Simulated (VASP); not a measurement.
# Na2WO4 (Fd-3m) in VASP: single point with LDA

Aim: the single point of Na2WO4 with LDA.

Everything below comes from runs of VASP 6.6.1. Logs are shortened: lines on timing, memory, paths and dates and some standing lists are left out, and cuts for length are marked.

## 1. The cell of the first run

The structure is cubic, space group Fd-3m (No. 227). The conventional cell has a = 8.932 Å, b = 8.932 Å, c = 8.932 Å, α = 90.00°, β = 90.00°, γ = 90.00°. Na (site symmetry -3m) has 6 O at 2.33 Å and 6 Na at 3.16 Å within 3.2 Å. Within 2.4 Å of W (site symmetry -43m) lie 4 O at 1.78 Å. Within 2.4 Å of O (site symmetry 3m) lie 1 W at 1.78 Å and 3 Na at 2.33 Å.

## 2. Single point, LDA

Input file INCAR:

```
PREC = Accurate
ENCUT = 520
EDIFF = 1E-7
ISMEAR = -1
SIGMA = 0.01
LREAL = False
LASPH = True
NELM = 80
ALGO = Normal
ISIF = 2
LWAVE = False
LCHARG = False
GGA = CA
NBANDS = 65
```

Input file KPOINTS:

```
Automatic mesh
0
Gamma
  5 5 5
```

Input file POSCAR:

```
Na2WO4
1.0
    0.0000000000      4.4660092730      4.4660092730
    4.4660092730      0.0000000000      4.4660092730
    4.4660092730      4.4660092730      0.0000000000
Na W O
4 2 8
Direct
    0.6250000000      0.1250000000      0.1250000000
    0.1250000000      0.6250000000      0.1250000000
    0.1250000000      0.1250000000      0.6250000000
    0.1250000000      0.1250000000      0.1250000000
    0.7500000000      0.7500000000      0.7500000000
    0.5000000000      0.5000000000      0.5000000000
    0.4052423771      0.8649192076      0.8649192076
    0.8649192076      0.4052423771      0.8649192076
    0.8649192076      0.8649192076      0.4052423771
    0.8649192076      0.8649192076      0.8649192076
    0.8447576229      0.3850807924      0.3850807924
    0.3850807924      0.8447576229      0.3850807924
    0.3850807924      0.3850807924      0.8447576229
    0.3850807924      0.3850807924      0.3850807924
```

Potentials or basis: VASP PAW LDA potentials, release 64 (Na_pv, W_sv, O).

Started as:

```
> cat potpaw_LDA.64/Na_pv/POTCAR potpaw_LDA.64/W_sv/POTCAR potpaw_LDA.64/O/POTCAR > POTCAR
> mpirun -np 1 vasp_std > vasp.out
```

OUTCAR:

```text
PREC = Accurate
   ENCUT = 520
   EDIFF = 1E-7
   ISMEAR = -1
   LREAL = False
   LASPH = True
   NELM = 80
   ISIF = 2
   GGA = CA

 ion  position               nearest neighbor table
   1  0.625  0.125  0.125-   8 2.33   9 2.33  12 2.33  13 2.33  10 2.33  14 2.33
   2  0.125  0.625  0.125-   7 2.33   9 2.33  11 2.33  13 2.33  10 2.33  14 2.33
   3  0.125  0.125  0.625-   7 2.33   8 2.33  11 2.33  12 2.33  10 2.33  14 2.33
   4  0.125  0.125  0.125-   7 2.33   8 2.33   9 2.33  11 2.33  12 2.33  13 2.33
   5  0.750  0.750  0.750-  10 1.78   8 1.78   9 1.78   7 1.78
   6  0.500  0.500  0.500-  14 1.78  12 1.78  13 1.78  11 1.78
   7  0.405  0.865  0.865-   5 1.78   3 2.33   2 2.33   4 2.33
   8  0.865  0.405  0.865-   5 1.78   3 2.33   1 2.33   4 2.33
   9  0.865  0.865  0.405-   5 1.78   2 2.33   1 2.33   4 2.33
  10  0.865  0.865  0.865-   5 1.78   2 2.33   3 2.33   1 2.33
  11  0.845  0.385  0.385-   6 1.78   3 2.33   2 2.33   4 2.33
  12  0.385  0.845  0.385-   6 1.78   3 2.33   1 2.33   4 2.33
  13  0.385  0.385  0.845-   6 1.78   2 2.33   1 2.33   4 2.33
  14  0.385  0.385  0.385-   6 1.78   2 2.33   3 2.33   1 2.33

  LATTYP: Found a face centered cubic cell.
 ALAT       =     8.9320185460

  Lattice vectors:

 A1 = (   0.0000000000,   4.4660092730,   4.4660092730)
 A2 = (   4.4660092730,   0.0000000000,   4.4660092730)
 A3 = (   4.4660092730,   4.4660092730,   0.0000000000)

Analysis of symmetry for initial positions (statically):
=====================================================================
 Subroutine PRICEL returns:
 Original cell was already a primitive cell.

 Routine SETGRP: Setting up the symmetry group for a
 face centered cubic supercell.

 Subroutine GETGRP returns: Found 48 space group operations
 (whereof 24 operations were pure point group operations)
 out of a pool of 48 trial point group operations.

The static configuration has the point symmetry T_d .
 The point group associated with its full space group is O_h .

Analysis of symmetry for dynamics (positions and initial velocities):
=====================================================================
 Subroutine PRICEL returns:
 Original cell was already a primitive cell.

 Routine SETGRP: Setting up the symmetry group for a
 face centered cubic supercell.

 Subroutine GETGRP returns: Found 48 space group operations
 (whereof 24 operations were pure point group operations)
 out of a pool of 48 trial point group operations.

The dynamic configuration has the point symmetry T_d .
 The point group associated with its full space group is O_h .

 Subroutine INISYM returns: Found 48 space group operations
 (whereof 24 operations are pure point group operations),
 and found     1 'primitive' translations
[... 121 lines left out ...]
   IALGO  =     38    algorithm
   IMIX   =      4    mixing-type and parameters
     AMIX     =   0.40;   BMIX     =  1.00
     AMIX_MAG =   1.60;   BMIX_MAG =  1.00
  volume/ion in A,a.u.               =      12.73        85.87
  Fermi-wavevector in a.u.,A,eV,Ry     =   1.368221  2.585563 25.470505  1.872029
  Thomas-Fermi vector in A             =   2.494204
   LORBIT       =      0    0 simple, 1 ext, 2 COOP (PROOUT), +10 PAW based schemes
   GGA     = CA    functional components
   LHFCALC =     F    Hartree Fock is set to
   AEXX    =    0.0000 exact exchange contribution
   IVDW    =     0    specifies the selected vdW correction
   LEPSILON=     F    determine dielectric tensor
   LRPA    =     F    only Hartree local field effects (RPA)
 non-spin polarized calculation
  energy-cutoff  :      520.00
  volume of cell :      178.15
 maximum number of plane-waves:      4813
   NGX = 23   NGY = 23   NGZ = 23

 number of electron     104.0000043 magnetization

 Free energy of the ion-electron system (eV)
  ---------------------------------------------------
  ext. energy  EPLUGINS =         0.00000000
  ---------------------------------------------------
  free energy    TOTEN  =      -109.50292988 eV

  energy without entropy =     -109.50292988  energy(sigma->0) =     -109.50292988

 E-fermi :   0.8212     XC(G=0): -10.6167

 val. band max:        0.5422289437   @ k =   0.0000   0.0000   0.0000
 cond. band min:       5.6457799362   @ k =   0.0000   0.0000   0.0000
 fundamental gap:      5.1035509925
 Fermi energy:         0.8212330538

 k-point     1 :       0.0000    0.0000    0.0000
  band No.  band energies     occupation
      1     -71.9294      2.00000
      2     -71.9288      2.00000
      3     -36.6742      2.00000
      4     -36.6742      2.00000
      5     -36.6742      2.00000
      6     -36.6651      2.00000
[... 659 lines left out ...]
     63       8.5889      0.00000
     64       9.8801      0.00000
 [bands above 64 left out]

------------------------ aborting loop because EDIFF is reached ----------------------------------------

  FORCE on cell =-STRESS in cart. coord.  units (eV):
  Direction    XX          YY          ZZ          XY          YZ          ZX
  --------------------------------------------------------------------------------------
  -------------------------------------------------------------------------------------
  Total        2.4817301      2.4817301      2.4817301     -0.0000000      0.0000000      0.0000000
  in kB       22.3190791     22.3190791     22.3190791     -0.0000000      0.0000000      0.0000000
  external PRESSURE =      22.3190791 kB  Pullay stress =       0.0000000 kB

 VOLUME and BASIS-vectors are now :
 -----------------------------------------------------------------------------
  energy-cutoff  :      520.00
  volume of cell :      178.15
      direct lattice vectors                 reciprocal lattice vectors
     0.000000000  4.466009273  4.466009273    -0.111956776  0.111956776  0.111956776
     4.466009273  0.000000000  4.466009273     0.111956776 -0.111956776  0.111956776
     4.466009273  4.466009273  0.000000000     0.111956776  0.111956776 -0.111956776

 POSITION                                       TOTAL-FORCE (eV/Angst)
 -----------------------------------------------------------------------------------
      1.11650      3.34951      3.34951         0.000000      0.000000     -0.000000
      3.34951      1.11650      3.34951         0.000000      0.000000     -0.000000
      3.34951      3.34951      1.11650         0.000000      0.000000     -0.000000
      1.11650      1.11650      1.11650         0.000000      0.000000     -0.000000
      6.69901      6.69901      6.69901         0.000000      0.000000     -0.000000
      4.46601      4.46601      4.46601         0.000000      0.000000     -0.000000
      7.72547      5.67255      5.67255         0.304639     -0.304639     -0.304639
      5.67255      7.72547      5.67255        -0.304639      0.304639     -0.304639
      5.67255      5.67255      7.72547        -0.304639     -0.304639      0.304639
      7.72547      7.72547      7.72547         0.304639      0.304639      0.304639
      3.43955      5.49247      5.49247        -0.304639      0.304639      0.304639
      5.49247      3.43955      5.49247         0.304639     -0.304639      0.304639
      5.49247      5.49247      3.43955         0.304639      0.304639     -0.304639
      3.43955      3.43955      3.43955        -0.304639     -0.304639     -0.304639
 -----------------------------------------------------------------------------------
    total drift:                               -0.000000     -0.000000      0.000000

  FREE ENERGIE OF THE ION-ELECTRON SYSTEM (eV)
  ---------------------------------------------------
  free  energy   TOTEN  =      -109.5029298817 eV

  energy  without entropy=     -109.5029298817  energy(sigma->0) =     -109.50292988
```

OSZICAR:

```text
N       E                     dE             d eps       ncg     rms          rms(c)
DAV:   1     0.145128773490E+04    0.14513E+04   -0.54999E+04  1332   0.190E+03
DAV:   2     0.748577120111E+02   -0.13764E+04   -0.13240E+04  1404   0.558E+02
DAV:   3    -0.122296405920E+03   -0.19715E+03   -0.19323E+03  1467   0.211E+02
DAV:   4    -0.132070987495E+03   -0.97746E+01   -0.96593E+01  1503   0.497E+01
DAV:   5    -0.132357251801E+03   -0.28626E+00   -0.28562E+00  1600   0.885E+00    0.801E+01
DAV:   6    -0.111143634976E+03    0.21214E+02   -0.10168E+02  1858   0.539E+01    0.173E+01
DAV:   7    -0.110022636526E+03    0.11210E+01   -0.17656E+01  1406   0.211E+01    0.233E+01
DAV:   8    -0.109537380474E+03    0.48526E+00   -0.21218E+00  1426   0.918E+00    0.294E+00
DAV:   9    -0.109510822102E+03    0.26558E-01   -0.16792E-01  1526   0.237E+00    0.130E+00
DAV:  10    -0.109505430702E+03    0.53914E-02   -0.95050E-02  1605   0.136E+00    0.943E-01
DAV:  11    -0.109502937150E+03    0.24936E-02   -0.15413E-02  1412   0.606E-01    0.640E-02
DAV:  12    -0.109502947882E+03   -0.10731E-04   -0.10224E-03  1800   0.137E-01    0.518E-02
DAV:  13    -0.109502932895E+03    0.14987E-04   -0.17361E-04  1701   0.649E-02    0.275E-02
DAV:  14    -0.109502929943E+03    0.29519E-05   -0.18607E-05  1472   0.239E-02    0.575E-03
DAV:  15    -0.109502929942E+03    0.10932E-08   -0.12068E-06  1391   0.600E-03    0.211E-03
DAV:  16    -0.109502929882E+03    0.59956E-07   -0.44334E-07  1200   0.312E-03
   1 F= -.10950293E+03 E0= -.10950293E+03  d E =-.156065E-13
```

Run time: 2.1 min. Hardware: 1 thread of AMD EPYC 7R43 (Zen 3), shared host; peak memory 0.27 GiB.

What came out:

```yaml
Free_energy: -109.5029 eV
Pressure: 2.2 GPa
Largest_force: 0.528 eV/Å
Band_gap_on_the_k_mesh: 5.10 eV
```

Forces on the atoms (eV/Å):
```
Na   0.000  0.000  0.000
Na   0.000  0.000  0.000
Na   0.000  0.000  0.000
Na   0.000  0.000  0.000
W    0.000  0.000  0.000
W    0.000  0.000  0.000
O    0.305 -0.305 -0.305
O   -0.305  0.305 -0.305
O   -0.305 -0.305  0.305
O    0.305  0.305  0.305
O   -0.305  0.305  0.305
O    0.305 -0.305  0.305
O    0.305  0.305 -0.305
O   -0.305 -0.305 -0.305
```

Levels at points of the mesh, in eV from the valence-band top:
```tsv
k point	band 49	band 50	band 51	band 52	band 53	band 54	band 55	band 56
(0.00, 0.00, 0.00)	-0.06	0.00	0.00	0.00	5.10	5.30	5.30	5.40
```

Caveat: spin-orbit coupling is left out, which moves the levels of the heavy elements; an odd mesh through Γ misses points on the zone boundary, where band edges can lie.
